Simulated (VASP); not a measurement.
# SrB6 (Pm-3m) in VASP: notebook

Runs on SrB6. Level: PBEsol. Tasks: relaxation of cell and atoms, single point.

All numbers are computed with VASP 6.6.1; they aren't measurements. Logs are shortened: lines on timing, memory, paths and dates and some standing lists are left out, and cuts for length are marked.

**The experiment to reproduce.**

“Bulk Band Gaps in Divalent Hexaborides”, 2001, arxiv:cond-mat/0107429 reports, for a bulk crystal of SrB6: band gap 1.15 ± 0.1 eV.

The runs below are set against these values where they give the same quantity.

### Step 1. The cell of the first run

It takes space group Pm-3m (No. 221, cubic). Conventional cell: a = 4.169 Å, b = 4.169 Å, c = 4.169 Å, α = 90.00°, β = 90.00°, γ = 90.00°. Sr (site symmetry m-3m) has 24 B at 3.07 Å within 4.0 Å. Within 2.2 Å of B (site symmetry 4mm) lie 5 B at 1.69 to 1.75 Å.

### Step 2. Relaxation of cell and atoms, PBEsol

The input, INCAR:

```
SYSTEM = SrB6
  ALGO = Normal
  EDIFF = 1E-7
  EDIFFG = -0.002
  ENCUT = 500
  GGA = PS
  GGA_COMPAT = .FALSE.
  IBRION = 2
  ISIF = 3
  ISMEAR = 0
  LASPH = .TRUE.
  LCHARG = .FALSE.
  LREAL = .FALSE.
  LWAVE = .FALSE.
  NELM = 120
  NELMIN = 4
  NSW = 100
  PREC = Accurate
  SIGMA = 0.01
```

The input, KPOINTS:

```
k-points
0
G
  8 8 8
  0 0 0
```

The input, POSCAR:

```
SrB6
1.0
    4.1693014523      0.0000000000      0.0000000000
    0.0000000000      4.1693014523      0.0000000000
    0.0000000000      0.0000000000      4.1693014523
Sr B
1 6
Direct
    0.0000000000      0.0000000000      0.0000000000
    0.5000000000      0.5000000000      0.2026092195
    0.5000000000      0.5000000000      0.7973907805
    0.2026092195      0.5000000000      0.5000000000
    0.7973907805      0.5000000000      0.5000000000
    0.5000000000      0.2026092195      0.5000000000
    0.5000000000      0.7973907805      0.5000000000
```

Potentials or basis: VASP PAW PBE potentials, release 64 (Sr_sv, B).

Launch:

```
cat potpaw_PBE.64/Sr_sv/POTCAR potpaw_PBE.64/B/POTCAR > POTCAR
mpirun -np 1 vasp_std > vasp.out
```

OUTCAR:

```text
SYSTEM = SrB6
   EDIFF = 1E-7
   EDIFFG = -0.002
   ENCUT = 500
   GGA = PS
   IBRION = 2
   ISIF = 3
   ISMEAR = 0
   LASPH = .TRUE.
   LREAL = .FALSE.
   NELM = 120
   NELMIN = 4
   NSW = 100
   PREC = Accurate

 ion  position               nearest neighbor table
   1  0.000  0.000  0.000-   2 3.07   3 3.07   4 3.07   5 3.07   6 3.07   7 3.07   4 3.07   5 3.07
                             6 3.07   7 3.07   2 3.07   3 3.07   4 3.07   5 3.07   4 3.07   5 3.07
   2  0.500  0.500  0.203-   3 1.69   4 1.75   5 1.75   6 1.75   7 1.75   1 3.07   1 3.07   1 3.07
                             1 3.07
   3  0.500  0.500  0.797-   2 1.69   4 1.75   5 1.75   6 1.75   7 1.75   1 3.07   1 3.07   1 3.07
                             1 3.07
   4  0.203  0.500  0.500-   5 1.69   3 1.75   2 1.75   6 1.75   7 1.75   1 3.07   1 3.07   1 3.07
                             1 3.07
   5  0.797  0.500  0.500-   4 1.69   3 1.75   2 1.75   6 1.75   7 1.75   1 3.07   1 3.07   1 3.07
                             1 3.07
   6  0.500  0.203  0.500-   7 1.69   3 1.75   4 1.75   5 1.75   2 1.75   1 3.07   1 3.07   1 3.07
                             1 3.07
   7  0.500  0.797  0.500-   6 1.69   3 1.75   4 1.75   5 1.75   2 1.75   1 3.07   1 3.07   1 3.07
                             1 3.07

  LATTYP: Found a simple cubic cell.
 ALAT       =     4.1693014523

  Lattice vectors:

 A1 = (   4.1693014523,   0.0000000000,   0.0000000000)
 A2 = (   0.0000000000,   4.1693014523,   0.0000000000)
 A3 = (   0.0000000000,   0.0000000000,   4.1693014523)

Analysis of symmetry for initial positions (statically):
=====================================================================
 Subroutine PRICEL returns:
 Original cell was already a primitive cell.

 Routine SETGRP: Setting up the symmetry group for a
 simple cubic supercell.

 Subroutine GETGRP returns: Found 48 space group operations
 (whereof 48 operations were pure point group operations)
 out of a pool of 48 trial point group operations.

The static configuration has the point symmetry O_h .

Analysis of symmetry for dynamics (positions and initial velocities):
=====================================================================
 Subroutine PRICEL returns:
 Original cell was already a primitive cell.

 Routine SETGRP: Setting up the symmetry group for a
 simple cubic supercell.

 Subroutine GETGRP returns: Found 48 space group operations
 (whereof 48 operations were pure point group operations)
 out of a pool of 48 trial point group operations.

The dynamic configuration has the point symmetry O_h .

 Subroutine INISYM returns: Found 48 space group operations
 (whereof 48 operations are pure point group operations),
 and found     1 'primitive' translations

----------------------------------------------------------------------------------------

                                     Primitive cell

  volume of cell :      72.4753

  direct lattice vectors                    reciprocal lattice vectors
     4.169301452  0.000000000  0.000000000     0.239848332  0.000000000  0.000000000
     0.000000000  4.169301452  0.000000000     0.000000000  0.239848332  0.000000000
     0.000000000  0.000000000  4.169301452     0.000000000  0.000000000  0.239848332

  length of vectors
     4.169301452  4.169301452  4.169301452     0.239848332  0.239848332  0.239848332

  position of ions in fractional coordinates (direct lattice)
     0.000000000  0.000000000  0.000000000
     0.500000000  0.500000000  0.202609219
     0.500000000  0.500000000  0.797390781
     0.202609219  0.500000000  0.500000000
     0.797390781  0.500000000  0.500000000
     0.500000000  0.202609219  0.500000000
     0.500000000  0.797390781  0.500000000

  ion indices of the primitive-cell ions
   primitive index   ion index
                 1           1
                 2           2
                 3           3
                 4           4
                 5           5
                 6           6
                 7           7

----------------------------------------------------------------------------------------

 KPOINTS: k-points

Automatic generation of k-mesh.
 Grid dimensions read from file:
 generate k-points for:    8    8    8

 Generating k-lattice:

  Cartesian coordinates                     Fractional coordinates (reciprocal lattice)
     0.029981042  0.000000000  0.000000000     0.125000000  0.000000000  0.000000000
     0.000000000  0.029981042  0.000000000     0.000000000  0.125000000  0.000000000
     0.000000000  0.000000000  0.029981042     0.000000000  0.000000000  0.125000000

  Length of vectors
     0.029981042  0.029981042  0.029981042

  Shift w.r.t. Gamma in fractional coordinates (k-lattice)
     0.000000000  0.000000000  0.000000000

 Subroutine IBZKPT returns following result:
 ===========================================

 Found     35 irreducible k-points:

 Following reciprocal coordinates:
            Coordinates               Weight
  0.000000  0.000000  0.000000      1.000000
  0.125000  0.000000  0.000000      6.000000
  0.250000  0.000000  0.000000      6.000000
  0.375000  0.000000  0.000000      6.000000
  0.500000  0.000000  0.000000      3.000000
  0.125000  0.125000  0.000000     12.000000
[... 16 lines left out ...]
  0.375000  0.375000  0.125000     24.000000
  0.500000  0.375000  0.125000     24.000000
 [... further k-points ...]
   k-points           NKPTS =     35   k-points in BZ     NKDIM =     35   number of bands    NBANDS=     18
   number of dos      NEDOS =    301   number of ions     NIONS =      7
   total plane-waves  NPLWV =  27000
   dimension x,y,z NGX =    30 NGY =   30 NGZ =   30
   dimension x,y,z NGXF=    60 NGYF=   60 NGZF=   60
   ions per type =               1   6
   NGX,Y,Z   is equivalent  to a cutoff of  11.96, 11.96, 11.96 a.u.
   NGXF,Y,Z  is equivalent  to a cutoff of  23.92, 23.92, 23.92 a.u.
 SYSTEM =  SrB6
   PREC   = accura    normal or accurate (medium, high low for compatibility)
   ISTART =      0    job   : 0-new  1-cont  2-samecut
   ICHARG =      2    charge: 1-file 2-atom 10-const
   ISPIN  =      1    spin polarized calculation?
   LNONCOLLINEAR =      F non collinear calculations
   LSORBIT =      F    spin-orbit coupling
   LASPH  =      T    aspherical Exc in radial PAW
   ENCUT  =  500.0 eV  36.75 Ry    6.06 a.u.   7.60  7.60  7.60*2*pi/ulx,y,z
   NELM   =    120;   NELMIN=  4; NELMDL= -5     # of ELM steps
   EDIFF  = 0.1E-06   stopping-criterion for ELM
   LREAL  =      F    real-space projection
   EDIFFG = -.2E-02   stopping-criterion for IOM
   NSW    =    100    number of steps for IOM
   IBRION =      2    ionic relax: 0-MD 1-quasi-New 2-CG
   NFREE  =      1    steps in history (QN), initial steepest desc. (CG)
   ISIF   =      3    stress and relaxation
   ISYM   =      2    0-nonsym 1-usesym 2-fastsym
   POTIM  = 0.5000    time-step for ionic-motion
   TEBEG  =    0.0;   TEEND  =   0.0 temperature during run
   PSTRESS=    0.0 pullay stress
   NELECT =      28.0000    total number of electrons
   NUPDOWN=      -1.0000    fix difference up-down
   EMIN   =  10.00;   EMAX   =-10.00  energy-range for DOS
   EFERMI =   0.00;   METHOD = LEGACY
   ISMEAR =     0;   SIGMA  =   0.01  broadening in eV -4-tet -1-fermi 0-gaus
   EFERMI_NEDOS =   21; number of points for ismear=-14 and -15
   IALGO  =     38    algorithm
   IMIX   =      4    mixing-type and parameters
     AMIX     =   0.40;   BMIX     =  1.00
     AMIX_MAG =   1.60;   BMIX_MAG =  1.00
  volume/ion in A,a.u.               =      10.35        69.87
  Fermi-wavevector in a.u.,A,eV,Ry     =   1.192333  2.253183 19.342829  1.421658
  Thomas-Fermi vector in A             =   2.328374
   LORBIT       =      0    0 simple, 1 ext, 2 COOP (PROOUT), +10 PAW based schemes
   GGA     = PS    functional components
   LHFCALC =     F    Hartree Fock is set to
   AEXX    =    0.0000 exact exchange contribution
   IVDW    =     0    specifies the selected vdW correction
   LEPSILON=     F    determine dielectric tensor
   LRPA    =     F    only Hartree local field effects (RPA)
 conjugate gradient relaxation of ions
 non-spin polarized calculation
 Gauss-broadening in eV      SIGMA  =   0.01
  energy-cutoff  :      500.00
  volume of cell :       72.48
 maximum number of plane-waves:      1856
   NGX = 15   NGY = 15   NGZ = 15

--------------------------------------- Ionic step        1  -------------------------------------------

 number of electron      28.0000001 magnetization

 Free energy of the ion-electron system (eV)
  ---------------------------------------------------
  ext. energy  EPLUGINS =         0.00000000
  ---------------------------------------------------
  free energy    TOTEN  =       -47.17926031 eV

  energy without entropy =      -47.17926031  energy(sigma->0) =      -47.17926031

------------------------ aborting loop because EDIFF is reached ----------------------------------------

  FORCE on cell =-STRESS in cart. coord.  units (eV):
  Direction    XX          YY          ZZ          XY          YZ          ZX
  --------------------------------------------------------------------------------------
  -------------------------------------------------------------------------------------
  Total        0.3385323      0.3385323      0.3385323     -0.0000000     -0.0000000     -0.0000000
  in kB        7.4837767      7.4837767      7.4837767     -0.0000000     -0.0000000     -0.0000000
  external PRESSURE =       7.4837767 kB  Pullay stress =       0.0000000 kB
[... 67 lines left out ...]
  energy  without entropy=      -47.1800160234  energy(sigma->0) =      -47.18001603

--------------------------------------- Ionic step        3  -------------------------------------------

 number of electron      28.0000001 magnetization

 Free energy of the ion-electron system (eV)
  ---------------------------------------------------
  ext. energy  EPLUGINS =         0.00000000
  ---------------------------------------------------
  free energy    TOTEN  =       -47.18015428 eV

  energy without entropy =      -47.18015428  energy(sigma->0) =      -47.18015428

 E-fermi :   4.4262     XC(G=0): -10.8510

 val. band max:        4.3941184408   @ k =   0.3750   0.0000   0.0000
 cond. band min:       4.4572681537   @ k =   0.5000   0.0000   0.0000
 fundamental gap:      0.0631497129
 Fermi energy:         4.4262183971

 k-point     1 :       0.0000    0.0000    0.0000
  band No.  band energies     occupation
      1     -30.1440      2.00000
      2     -12.2130      2.00000
      3     -12.2130      2.00000
      4     -12.2130      2.00000
      5      -9.8180      2.00000
      6      -2.2305      2.00000
[... 10 lines left out ...]
     17       7.1770      0.00000
     18       8.4234      0.00000
[... 466 lines left out ...]
      2     -12.4194      2.00000
      3     -12.3691      2.00000
      4     -12.1842      2.00000
      5      -9.2211      2.00000
      6      -4.0482      2.00000
[... 10 lines left out ...]
     17      10.1287      0.00000
     18      10.1433      0.00000

 [... further k-points ...]

------------------------ aborting loop because EDIFF is reached ----------------------------------------

  FORCE on cell =-STRESS in cart. coord.  units (eV):
  Direction    XX          YY          ZZ          XY          YZ          ZX
  --------------------------------------------------------------------------------------
  -------------------------------------------------------------------------------------
  Total        0.0011108      0.0011108      0.0011108     -0.0000000      0.0000000     -0.0000000
  in kB        0.0244336      0.0244336      0.0244336     -0.0000000      0.0000000     -0.0000000
  external PRESSURE =       0.0244336 kB  Pullay stress =       0.0000000 kB
[... 22 lines left out ...]
  FREE ENERGIE OF THE ION-ELECTRON SYSTEM (eV)
  ---------------------------------------------------
  free  energy   TOTEN  =       -47.1801542823 eV

  energy  without entropy=      -47.1801542780  energy(sigma->0) =      -47.18015428

 reached required accuracy - stopping structural energy minimisation
```

Run time: 1.8 min. Hardware: 1 thread of Intel Xeon (Emerald Rapids), shared host; peak memory 0.2 GiB.

What came out:

| Item | Value |
| --- | --- |
| Free energy | -47.1802 eV |
| Relaxed volume | 10.41 Å³/atom |
| Relaxed cell | a = 4.176 Å, b = 4.176 Å, c = 4.176 Å, α = 90.00°, β = 90.00°, γ = 90.00° |
| Space group after relaxing (to 0.1 Å) | Pm-3m (No. 221) |
| Energy gained by relaxing | 0.1 meV/atom |
| Ionic steps | 3 |
| Pressure after relaxing | 0.0 GPa |
| Band gap on the k mesh | 0.06 eV (least direct gap 0.10 eV) |

The path:
```tsv
step	energy change (eV)	largest force (eV/Å)	pressure (GPa)	volume (Å³)
1	0.0000	0.0217	0.75	72.48
2	-0.0008	0.0075	-0.29	72.98
3	-0.0009	0.0007	0.00	72.84
```

Final structure:
```
Sr B
1.0
     4.17627    0.00000    0.00000
     0.00000    4.17627    0.00000
     0.00000    0.00000    4.17627
Sr B
1 6
Direct
  0.00000 0.00000 0.00000
  0.50000 0.50000 0.20279
  0.50000 0.50000 0.79721
  0.20279 0.50000 0.50000
  0.79721 0.50000 0.50000
  0.50000 0.20279 0.50000
  0.50000 0.79721 0.50000
```

Levels at points of the mesh, in eV from the valence-band top:
```csv
k point,band 10,band 11,band 12,band 13,band 14,band 15,band 16,band 17,band 18
"(0.00, 0.00, 0.00)",-5.22,-5.22,-0.32,-0.32,-0.32,2.78,2.78,2.78,4.03
"(0.50, 0.00, 0.00)",-4.78,-2.12,-2.12,-1.66,-0.17,0.06,3.57,3.57,4.49
"(0.50, 0.50, 0.00)",-4.73,-2.70,-2.70,-1.36,-1.36,3.37,3.37,5.29,5.35
"(0.50, 0.50, 0.50)",-3.78,-3.78,-0.98,-0.98,-0.98,5.43,5.43,6.82,6.82
```

Caveat: the PAW data sets were made with another functional, which shifts forces and pressure a little. A k mesh can miss the band edges.

### Step 3. Single point, PBEsol

This run uses another cell than the first one, of 10.38 Å³/atom.

The input, INCAR:

```
SYSTEM = SrB6
PREC = Accurate
ENCUT = 500
EDIFF = 1E-6
ISMEAR = 0
SIGMA = 0.01
LREAL = .False.
LASPH = .True.
NELM = 120
ALGO = Normal
ISIF = 2
LWAVE = .False.
LCHARG = .True.
GGA = PS
LELF = .True.
LVHAR = .True.
NBANDS = 23
GGA_COMPAT = .False.
```

The input, KPOINTS:

```
Automatic mesh
0
Gamma
  8 8 8
  0 0 0
```

The input, POSCAR:

```
SrB6
1.0
    4.1727204619      0.0000000000      0.0000000000
    0.0000000000      4.1727204619      0.0000000000
    0.0000000000      0.0000000000      4.1727204619
Sr B
1 6
Direct
    0.0000000000      0.0000000000      0.0000000000
    0.5000000000      0.5000000000      0.2028561594
    0.5000000000      0.5000000000      0.7971438406
    0.2028561594      0.5000000000      0.5000000000
    0.7971438406      0.5000000000      0.5000000000
    0.5000000000      0.2028561594      0.5000000000
    0.5000000000      0.7971438406      0.5000000000
```

Potentials or basis: VASP PAW PBE potentials, release 64 (Sr_sv, B).

Launch:

```
cat potpaw_PBE.64/Sr_sv/POTCAR potpaw_PBE.64/B/POTCAR > POTCAR
mpirun -np 1 vasp_std > vasp.out
```

Run time: 34 s. Hardware: 1 thread of Intel Xeon 8481C, shared host; peak memory 0.19 GiB.

Results (log left out):

```
Free energy            : -47.1800 eV
Pressure               : 0.4 GPa
Largest force          : 0.027 eV/Å
Band gap on the k mesh : 0.06 eV (least direct gap 0.10 eV)
```

Forces in eV/Å, atoms in the order of the input:
```
Sr   0.000  0.000  0.000
B    0.000  0.000 -0.027
B    0.000  0.000  0.027
B   -0.027  0.000  0.000
B    0.027  0.000  0.000
B    0.000 -0.027  0.000
B    0.000  0.027  0.000
```

Levels at points of the mesh, in eV from the valence-band top:
| k point | band 12 | band 13 | band 14 | band 15 | band 16 | band 17 |
| --- | --- | --- | --- | --- | --- | --- |
| (0.00, 0.00, 0.00) | -0.32 | -0.32 | -0.32 | 2.79 | 2.79 | 2.79 |
| (0.50, 0.00, 0.00) | -2.12 | -1.66 | -0.17 | 0.06 | 3.59 | 3.59 |
| (0.50, 0.50, 0.00) | -2.70 | -1.36 | -1.36 | 3.38 | 3.38 | 5.30 |
| (0.50, 0.50, 0.50) | -0.98 | -0.98 | -0.98 | 5.44 | 5.45 | 6.84 |

Caveat: the PAW data sets were made with another functional, which shifts forces and pressure a little.

### Step 4. Against experiment

Step 3. A measured gap of SrB6 is 1.15 eV (“Bulk Band Gaps in Divalent Hexaborides”, 2001, arxiv:cond-mat/0107429); the calculated 0.06 eV misses it by -1.09 eV. So large a miss can be the level of theory's own, or it may mean another phase, state or a wrong row. Spin-orbit coupling on Sr is left out. The value is that of PBEsol on a finite k mesh, which can miss the band edges, without temperature or zero-point motion. Semilocal functionals fall short of measured gaps as a rule.
